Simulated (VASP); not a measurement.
Given:

```xyz
2
Lattice="0.0000 3.2891 3.2891 3.2891 0.0000 3.2891 3.2891 3.2891 0.0000" Properties=species:S:1:pos:R:3 pbc="T T T"
Ba     0.0000     0.0000     0.0000
Se     3.2891     3.2891     3.2891
```

Method: PBEsol GGA, VASP's PBE PAW potentials (set 64) (plane waves; VASP). Settings: 400 eV cut-off, Gaussian smearing of 0.050 eV, potentials Ba_sv Se.

Unless said otherwise, spin-orbit coupling is left out, though it shifts the bands of the heavy elements here.

### Question
Give the energies of bands 6 to 11 at the high-symmetry points, in eV from the valence-band maximum.

### Answer

```json
[
 {"band": "6", "Γ": "0.00", "X": "-0.78", "U": "-1.12", "L": "-2.15", "W": "-1.23"},
 {"band": "7", "Γ": "0.00", "X": "-0.23", "U": "-0.77", "L": "-1.16", "W": "-0.69"},
 {"band": "8", "Γ": "0.00", "X": "-0.23", "U": "-0.70", "L": "-1.16", "W": "-0.69"},
 {"band": "9", "Γ": "2.91", "X": "1.77", "U": "2.94", "L": "4.94", "W": "3.94"},
 {"band": "10", "Γ": "3.45", "X": "5.34", "U": "5.59", "L": "5.28", "W": "3.94"},
 {"band": "11", "Γ": "3.45", "X": "5.42", "U": "5.99", "L": "5.76", "W": "5.72"}
]
```

The gap is indirect, 1.77 eV, from the valence maximum at Γ to the conduction minimum at X.

Measured: gap 3.42 eV at 2 K (computed value off by -1.65 eV), as given by V. V. Sobolev et al., Journal of Applied Spectroscopy (2017), doi:10.1007/s10812-017-0427-1.

The compound is BaSe in the rock salt structure. It was relaxed first.
